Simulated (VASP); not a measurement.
# ZrPbO3 (P4/mmm) in VASP: further runs, part 2 of 2

VASP 6.6.1. The steps go on from the part before.

### 3 Single point, PBEsol (strain -0.080 along x and y, +0.040 along z)

File INCAR:

```
PREC     = Accurate       # precision mode
ENCUT    = 520            # plane-wave cutoff, eV
EDIFF    = 1E-6           # SCF threshold, eV
ISMEAR   = 0              # smearing method
SIGMA    = 0.05           # smearing width, eV
LREAL    = False          # projectors in reciprocal space
LASPH    = True           # aspherical terms in the spheres
NELM     = 100            # most SCF steps
ALGO     = Normal         # electronic algorithm
ISIF     = 2              # what is computed and relaxed
LWAVE    = False          # write WAVECAR
LCHARG   = False          # write CHGCAR
GGA      = PS             # functional
NBANDS   = 30             # bands
```

File KPOINTS:

```
Automatic mesh
0
Gamma
  6 6 6
```

File POSCAR:

```
ZrPbO3
1.0
    3.8722183600      0.0000000000      0.0000000000
    0.0000000000      3.8722183600      0.0000000000
    0.0000000000      0.0000000000      4.3772903200
Zr Pb O
1 1 3
Direct
    0.0000000000      0.0000000000      0.0000000000
    0.5000000000      0.5000000000      0.5000000000
    0.5000000000      0.0000000000      0.0000000000
    0.0000000000      0.0000000000      0.5000000000
    0.0000000000      0.5000000000      0.0000000000
```

Potentials or basis: VASP PAW PBE potentials, release 64 (Zr_sv, Pb_d, O).

Started as:

```bash
$ cat potpaw_PBE.64/Zr_sv/POTCAR potpaw_PBE.64/Pb_d/POTCAR potpaw_PBE.64/O/POTCAR > POTCAR
$ mpirun -np 1 vasp_std > vasp.out
```

OUTCAR:

```text
PREC = Accurate
   ENCUT = 520
   EDIFF = 1E-6
   ISMEAR = 0
   LREAL = False
   LASPH = True
   NELM = 100
   ISIF = 2
   GGA = PS

 ion  position               nearest neighbor table
   1  0.000  0.000  0.000-   3 1.94   5 1.94   5 1.94   3 1.94   4 2.19   4 2.19   2 3.51   2 3.51
                             2 3.51   2 3.51   2 3.51   2 3.51   2 3.51   2 3.51
   2  0.500  0.500  0.500-   4 2.74   4 2.74   4 2.74   4 2.74   5 2.92   3 2.92   3 2.92   3 2.92
                             5 2.92   5 2.92   5 2.92   3 2.92   1 3.51   1 3.51   1 3.51   1 3.51
   3  0.500  0.000  0.000-   1 1.94   1 1.94   2 2.92   2 2.92   2 2.92   2 2.92
   4  0.000  0.000  0.500-   1 2.19   1 2.19   2 2.74   2 2.74   2 2.74   2 2.74
   5  0.000  0.500  0.000-   1 1.94   1 1.94   2 2.92   2 2.92   2 2.92   2 2.92

  LATTYP: Found a simple tetragonal cell.
 ALAT       =     3.8722183600
 C/A-ratio  =     1.1304347826

  Lattice vectors:

 A1 = (   3.8722183600,   0.0000000000,   0.0000000000)
 A2 = (   0.0000000000,   3.8722183600,   0.0000000000)
 A3 = (   0.0000000000,   0.0000000000,   4.3772903200)

Analysis of symmetry for initial positions (statically):
=====================================================================
 Subroutine PRICEL returns:
 Original cell was already a primitive cell.

 Routine SETGRP: Setting up the symmetry group for a
 simple tetragonal supercell.

 Subroutine GETGRP returns: Found 16 space group operations
 (whereof 16 operations were pure point group operations)
 out of a pool of 16 trial point group operations.

The static configuration has the point symmetry D_4h.

Analysis of symmetry for dynamics (positions and initial velocities):
=====================================================================
 Subroutine PRICEL returns:
 Original cell was already a primitive cell.

 Routine SETGRP: Setting up the symmetry group for a
 simple tetragonal supercell.

[... 125 lines left out ...]
   ISMEAR =     0;   SIGMA  =   0.05  broadening in eV -4-tet -1-fermi 0-gaus
   EFERMI_NEDOS =   21; number of points for ismear=-14 and -15
   IALGO  =     38    algorithm
   IMIX   =      4    mixing-type and parameters
     AMIX     =   0.40;   BMIX     =  1.00
     AMIX_MAG =   1.60;   BMIX_MAG =  1.00
  volume/ion in A,a.u.               =      13.13        88.58
  Fermi-wavevector in a.u.,A,eV,Ry     =   1.432795  2.707590 27.931419  2.052901
  Thomas-Fermi vector in A             =   2.552383
   LORBIT       =      0    0 simple, 1 ext, 2 COOP (PROOUT), +10 PAW based schemes
   GGA     = PS    functional components
   LHFCALC =     F    Hartree Fock is set to
   AEXX    =    0.0000 exact exchange contribution
   IVDW    =     0    specifies the selected vdW correction
   LEPSILON=     F    determine dielectric tensor
   LRPA    =     F    only Hartree local field effects (RPA)
 non-spin polarized calculation
 Gauss-broadening in eV      SIGMA  =   0.05
  energy-cutoff  :      520.00
  volume of cell :       65.63
 maximum number of plane-waves:      1788
 NGX is ok and might be reduce to    30
   NGX = 15   NGY = 15   NGZ = 17

 number of electron      44.0000011 magnetization

 Free energy of the ion-electron system (eV)
  ---------------------------------------------------
  ext. energy  EPLUGINS =         0.00000000
  ---------------------------------------------------
  free energy    TOTEN  =       -40.20414770 eV

  energy without entropy =      -40.20414770  energy(sigma->0) =      -40.20414770

 E-fermi :   6.9514     XC(G=0): -11.6848

 val. band max:        6.6506637477   @ k =   0.5000   0.0000   0.0000
 cond. band min:       8.4878214073   @ k =   0.5000   0.0000   0.0000
 fundamental gap:      1.8371576597
 Fermi energy:         6.9514290489

 k-point     1 :       0.0000    0.0000    0.0000
  band No.  band energies     occupation
      1     -39.9972      2.00000
      2     -18.5090      2.00000
      3     -18.5090      2.00000
      4     -18.2415      2.00000
      5     -10.8620      2.00000
      6     -10.4991      2.00000
[... 781 lines left out ...]
     29      16.1068      0.00000
     30      17.8947      0.00000

 [... further k-points ...]
[... 5 lines left out ...]
  --------------------------------------------------------------------------------------
  -------------------------------------------------------------------------------------
  Total       13.6136000     13.6136000     -1.1925658      0.0000000     -0.0000000      0.0000000
  in kB      332.3215734    332.3215734    -29.1117212      0.0000000     -0.0000000      0.0000000
  external PRESSURE =     211.8438085 kB  Pullay stress =       0.0000000 kB

 VOLUME and BASIS-vectors are now :
 -----------------------------------------------------------------------------
  energy-cutoff  :      520.00
  volume of cell :       65.63
      direct lattice vectors                 reciprocal lattice vectors
     3.872218360  0.000000000  0.000000000     0.258249899  0.000000000  0.000000000
     0.000000000  3.872218360  0.000000000     0.000000000  0.258249899  0.000000000
     0.000000000  0.000000000  4.377290320     0.000000000  0.000000000  0.228451834

 POSITION                                       TOTAL-FORCE (eV/Angst)
 -----------------------------------------------------------------------------------
      0.00000      0.00000      0.00000         0.000000      0.000000      0.000000
      1.93611      1.93611      2.18865         0.000000      0.000000      0.000000
      1.93611      0.00000      0.00000         0.000000      0.000000      0.000000
      0.00000      0.00000      2.18865         0.000000      0.000000      0.000000
      0.00000      1.93611      0.00000         0.000000      0.000000      0.000000
 -----------------------------------------------------------------------------------
    total drift:                                0.000000     -0.000000      0.000000

  FREE ENERGIE OF THE ION-ELECTRON SYSTEM (eV)
  ---------------------------------------------------
  free  energy   TOTEN  =       -40.2041476966 eV

  energy  without entropy=      -40.2041476966  energy(sigma->0) =      -40.20414770
```

stdout:

```text
POSCAR found type information on POSCAR ZrPbO
 POSCAR found :  3 types and       5 ions
 scaLAPACK will be used
 -----------------------------------------------------------------------------
|                                                                             |
|                                                                             |
|     You enforced a specific xc type in the INCAR file but a different       |
|     I HOPE YOU KNOW WHAT YOU ARE DOING!                                     |
|                                                                             |
 -----------------------------------------------------------------------------

 LDA part: xc-table for (Slater+PW92), standard interpolation
 POSCAR, INCAR and KPOINTS ok, starting setup
 FFT: planning ... GRIDC
 FFT: planning ... GRID_SOFT
 FFT: planning ... GRID
 WAVECAR not read
 entering main loop
```

It took 2 min on 1 thread of Intel Xeon 8259CL, shared host; peak memory 0.23 GiB.

What came out:

```
Free energy            : -40.2041 eV
Pressure               : 21.2 GPa
Band gap on the k mesh : 1.84 eV
```

Caveat: the cell differs from its parent crystal (strain -0.080 along x and y, +0.040 along z); the cell stands under pressure; the PAW data sets were made with another functional, which shifts forces and pressure a little; spin-orbit coupling is left out, which moves the levels of the heavy elements. A k mesh can miss the band edges.

### 4 Single point, PBEsol (strain -0.080 along x and y, +0.080 along z)

File INCAR:

```
SYSTEM = ZrPbO3
PREC     = Accurate       ! precision mode
ENCUT    = 520            ! plane-wave cutoff, eV
EDIFF    = 1E-6           ! SCF threshold, eV
ISMEAR   = 0              ! smearing method
SIGMA    = 0.05           ! smearing width, eV
LREAL    = .FALSE.        ! projectors in reciprocal space
LASPH    = .TRUE.         ! aspherical terms in the spheres
NELM     = 100            ! most SCF steps
ALGO     = Normal         ! electronic algorithm
ISIF     = 2              ! what is computed and relaxed
LWAVE    = .FALSE.        ! write WAVECAR
LCHARG   = .FALSE.        ! write CHGCAR
GGA      = PS             ! functional
NBANDS   = 30             ! bands
```

File KPOINTS:

```
Automatic mesh
0
G
  6 6 6
  0 0 0
```

POSCAR, as its differences from that of step 3:

```diff
@@ -4,3 +4,3 @@
     0.0000000000      3.8722183600      0.0000000000
-    0.0000000000      0.0000000000      4.3772903200
+    0.0000000000      0.0000000000      4.5456476400
 Zr Pb O
```

Potentials or basis: VASP PAW PBE potentials, release 64 (Zr_sv, Pb_d, O).

Started as:

```bash
$ cat potpaw_PBE.64/Zr_sv/POTCAR potpaw_PBE.64/Pb_d/POTCAR potpaw_PBE.64/O/POTCAR > POTCAR
$ mpirun -np 1 vasp_std > vasp.out
```

OUTCAR:

```text
SYSTEM = ZrPbO3
   PREC = Accurate
   ENCUT = 520
   EDIFF = 1E-6
   ISMEAR = 0
   LREAL = .FALSE.
   LASPH = .TRUE.
   NELM = 100
   ISIF = 2
   GGA = PS

 ion  position               nearest neighbor table
   1  0.000  0.000  0.000-   3 1.94   5 1.94   5 1.94   3 1.94   4 2.27   4 2.27   2 3.56   2 3.56
                             2 3.56   2 3.56   2 3.56   2 3.56   2 3.56   2 3.56
   2  0.500  0.500  0.500-   4 2.74   4 2.74   4 2.74   4 2.74   5 2.99   3 2.99   3 2.99   3 2.99
                             5 2.99   5 2.99   5 2.99   3 2.99   1 3.56   1 3.56   1 3.56   1 3.56
   3  0.500  0.000  0.000-   1 1.94   1 1.94   2 2.99   2 2.99   2 2.99   2 2.99
   4  0.000  0.000  0.500-   1 2.27   1 2.27   2 2.74   2 2.74   2 2.74   2 2.74
   5  0.000  0.500  0.000-   1 1.94   1 1.94   2 2.99   2 2.99   2 2.99   2 2.99

  LATTYP: Found a simple tetragonal cell.
 ALAT       =     3.8722183600
 C/A-ratio  =     1.1739130435

  Lattice vectors:

 A1 = (   3.8722183600,   0.0000000000,   0.0000000000)
 A2 = (   0.0000000000,   3.8722183600,   0.0000000000)
 A3 = (   0.0000000000,   0.0000000000,   4.5456476400)

Analysis of symmetry for initial positions (statically):
=====================================================================
 Subroutine PRICEL returns:
 Original cell was already a primitive cell.

 Routine SETGRP: Setting up the symmetry group for a
 simple tetragonal supercell.

 Subroutine GETGRP returns: Found 16 space group operations
 (whereof 16 operations were pure point group operations)
 out of a pool of 16 trial point group operations.

The static configuration has the point symmetry D_4h.

Analysis of symmetry for dynamics (positions and initial velocities):
=====================================================================
 Subroutine PRICEL returns:
 Original cell was already a primitive cell.

 Routine SETGRP: Setting up the symmetry group for a
 simple tetragonal supercell.

 Subroutine GETGRP returns: Found 16 space group operations
 (whereof 16 operations were pure point group operations)
 out of a pool of 16 trial point group operations.
[... 124 lines left out ...]
   IALGO  =     38    algorithm
   IMIX   =      4    mixing-type and parameters
     AMIX     =   0.40;   BMIX     =  1.00
     AMIX_MAG =   1.60;   BMIX_MAG =  1.00
  volume/ion in A,a.u.               =      13.63        91.99
  Fermi-wavevector in a.u.,A,eV,Ry     =   1.414883  2.673741 27.237426  2.001894
  Thomas-Fermi vector in A             =   2.536379
   LORBIT       =      0    0 simple, 1 ext, 2 COOP (PROOUT), +10 PAW based schemes
   GGA     = PS    functional components
   LHFCALC =     F    Hartree Fock is set to
   AEXX    =    0.0000 exact exchange contribution
   IVDW    =     0    specifies the selected vdW correction
   LEPSILON=     F    determine dielectric tensor
   LRPA    =     F    only Hartree local field effects (RPA)
 non-spin polarized calculation
 Gauss-broadening in eV      SIGMA  =   0.05
  energy-cutoff  :      520.00
  volume of cell :       68.16
 maximum number of plane-waves:      1860
 NGX is ok and might be reduce to    30
   NGX = 15   NGY = 15   NGZ = 17

 number of electron      44.0000017 magnetization

 Free energy of the ion-electron system (eV)
  ---------------------------------------------------
  ext. energy  EPLUGINS =         0.00000000
  ---------------------------------------------------
  free energy    TOTEN  =       -40.09690165 eV

  energy without entropy =      -40.09690165  energy(sigma->0) =      -40.09690165

 E-fermi :   6.5212     XC(G=0): -11.4753

 val. band max:        6.2322814515   @ k =   0.5000   0.0000   0.0000
 cond. band min:       7.9054766528   @ k =   0.5000   0.0000   0.0000
 fundamental gap:      1.6731952013
 Fermi energy:         6.5211621595

 k-point     1 :       0.0000    0.0000    0.0000
  band No.  band energies     occupation
      1     -40.5449      2.00000
      2     -19.0205      2.00000
      3     -19.0205      2.00000
      4     -18.7495      2.00000
      5     -11.1629      2.00000
      6     -10.8381      2.00000
[... 781 lines left out ...]
     29      14.9298      0.00000
     30      17.0814      0.00000

 [... further k-points ...]
[... 5 lines left out ...]
  --------------------------------------------------------------------------------------
  -------------------------------------------------------------------------------------
  Total       12.1805194     12.1805194     -4.5054790      0.0000000     -0.0000000      0.0000000
  in kB      286.3261039    286.3261039   -105.9097903      0.0000000     -0.0000000      0.0000000
  external PRESSURE =     155.5808058 kB  Pullay stress =       0.0000000 kB

 VOLUME and BASIS-vectors are now :
 -----------------------------------------------------------------------------
  energy-cutoff  :      520.00
  volume of cell :       68.16
      direct lattice vectors                 reciprocal lattice vectors
     3.872218360  0.000000000  0.000000000     0.258249899  0.000000000  0.000000000
     0.000000000  3.872218360  0.000000000     0.000000000  0.258249899  0.000000000
     0.000000000  0.000000000  4.545647640     0.000000000  0.000000000  0.219990655

 POSITION                                       TOTAL-FORCE (eV/Angst)
 -----------------------------------------------------------------------------------
      0.00000      0.00000      0.00000         0.000000      0.000000      0.000000
      1.93611      1.93611      2.27282         0.000000      0.000000      0.000000
      1.93611      0.00000      0.00000         0.000000      0.000000      0.000000
      0.00000      0.00000      2.27282         0.000000      0.000000      0.000000
      0.00000      1.93611      0.00000         0.000000      0.000000      0.000000
 -----------------------------------------------------------------------------------
    total drift:                                0.000000     -0.000000      0.000000

  FREE ENERGIE OF THE ION-ELECTRON SYSTEM (eV)
  ---------------------------------------------------
  free  energy   TOTEN  =       -40.0969016523 eV

  energy  without entropy=      -40.0969016523  energy(sigma->0) =      -40.09690165
```

stdout:

```text
POSCAR found type information on POSCAR ZrPbO
 POSCAR found :  3 types and       5 ions
 scaLAPACK will be used
 -----------------------------------------------------------------------------
|                                                                             |
|                                                                             |
|     You enforced a specific xc type in the INCAR file but a different       |
|     I HOPE YOU KNOW WHAT YOU ARE DOING!                                     |
|                                                                             |
 -----------------------------------------------------------------------------

 LDA part: xc-table for (Slater+PW92), standard interpolation
 POSCAR, INCAR and KPOINTS ok, starting setup
 FFT: planning ... GRIDC
 FFT: planning ... GRID_SOFT
 FFT: planning ... GRID
 WAVECAR not read
 entering main loop
```

It took 2.1 min on 1 thread of Intel Xeon 8259CL, shared host; peak memory 0.23 GiB.

What came out:

```yaml
Free_energy: -40.0969 eV
Pressure: 15.6 GPa
Band_gap_on_the_k_mesh: 1.67 eV
```

Caveat: the cell differs from its parent crystal (strain -0.080 along x and y, +0.080 along z); the cell stands under pressure; the PAW data sets were made with another functional, which shifts forces and pressure a little; spin-orbit coupling is left out, which moves the levels of the heavy elements. A k mesh can miss the band edges.

### 5 Single point, PBEsol (strain +0.000 along x and y, -0.080 along z)

INCAR, as its differences from that of step 4:

```diff
@@ -3,3 +3,3 @@
 ENCUT    = 520            ! plane-wave cutoff, eV
-EDIFF    = 1E-6           ! SCF threshold, eV
+EDIFF    = 1E-7           ! SCF threshold, eV
 ISMEAR   = 0              ! smearing method
@@ -8,3 +8,3 @@
 LASPH    = .TRUE.         ! aspherical terms in the spheres
-NELM     = 100            ! most SCF steps
+NELM     = 80             ! most SCF steps
 ALGO     = Normal         ! electronic algorithm
```

File KPOINTS:

```
regular mesh
0
G
  6 6 6
  0 0 0
```

POSCAR, as its differences from that of step 4:

```diff
@@ -2,5 +2,5 @@
 1.0
-    3.8722183600      0.0000000000      0.0000000000
-    0.0000000000      3.8722183600      0.0000000000
-    0.0000000000      0.0000000000      4.5456476400
+    4.2089330000      0.0000000000      0.0000000000
+    0.0000000000      4.2089330000      0.0000000000
+    0.0000000000      0.0000000000      3.8722183600
 Zr Pb O
```

Started as:

```bash
$ cat potpaw_PBE.64/Zr_sv/POTCAR potpaw_PBE.64/Pb_d/POTCAR potpaw_PBE.64/O/POTCAR > POTCAR
$ mpirun -np 1 vasp_std > vasp.out
```

It took 1.8 min on 1 thread of Intel Xeon 8259CL, shared host; peak memory 0.23 GiB.

The run converged. Its results:

| Quantity | Value |
| --- | --- |
| Free energy | -40.7392 eV |
| Pressure | 8.8 GPa |
| Band gap on the k mesh | 1.77 eV |

Stress tensor (GPa, compression positive):
```
-0.11  0.00  0.00
 0.00 -0.11  0.00
 0.00  0.00 26.66
```

Levels at points of the mesh, in eV from the valence-band top:
```tsv
k point	band 18	band 19	band 20	band 21	band 22	band 23	band 24	band 25	band 26	band 27
(0.00, 0.00, 0.00)	-1.48	-1.19	-0.71	-0.71	-0.19	3.39	3.62	3.62	6.30	6.30
(0.50, 0.00, 0.00)	-1.70	-1.49	-0.77	-0.27	-0.24	2.33	3.65	4.78	5.14	6.65
(0.50, 0.50, 0.00)	-2.11	-2.11	-1.23	-0.41	-0.38	4.05	4.05	4.76	5.62	5.62
(0.00, 0.00, 0.50)	-1.88	-1.60	-0.77	-0.77	0.00	1.77	3.50	4.93	4.93	7.15
(0.50, 0.00, 0.50)	-2.84	-2.33	-2.21	-1.10	-0.19	3.95	4.15	4.71	5.57	6.70
(0.50, 0.50, 0.50)	-3.94	-3.71	-0.45	-0.35	-0.35	5.44	5.74	5.74	6.86	7.74
```

Caveat: the cell differs from its parent crystal (strain +0.000 along x and y, -0.080 along z); the cell stands under pressure; the PAW data sets were made with another functional, which shifts forces and pressure a little; spin-orbit coupling is left out, which moves the levels of the heavy elements.

### 6 The runs side by side

```tsv
cell	gap on the mesh (eV)	pressure (GPa)
a = 3.872, b = 3.872, c = 4.209 Å, 5 atoms	2.00	28.9
a = 3.872, b = 3.872, c = 4.377 Å, 5 atoms	1.84	21.2
a = 3.872, b = 3.872, c = 4.546 Å, 5 atoms	1.67	15.6
a = 4.209, b = 4.209, c = 3.872 Å, 5 atoms	1.77	8.8
```

Alike in all rows: task single point; level PBEsol; potentials or basis VASP PAW PBE potentials, release 64 (Zr_sv, Pb_d, O); no spin polarisation; k mesh 6 × 6 × 6; cutoff (eV) 520; smearing gaussian 0.05 eV.

Caveats: the cell stands under pressure; the PAW data sets were made with another functional, which shifts forces and pressure a little; spin-orbit coupling is left out, which moves the levels of the heavy elements.

Absolute energies hang on the potentials; compare differences alone.
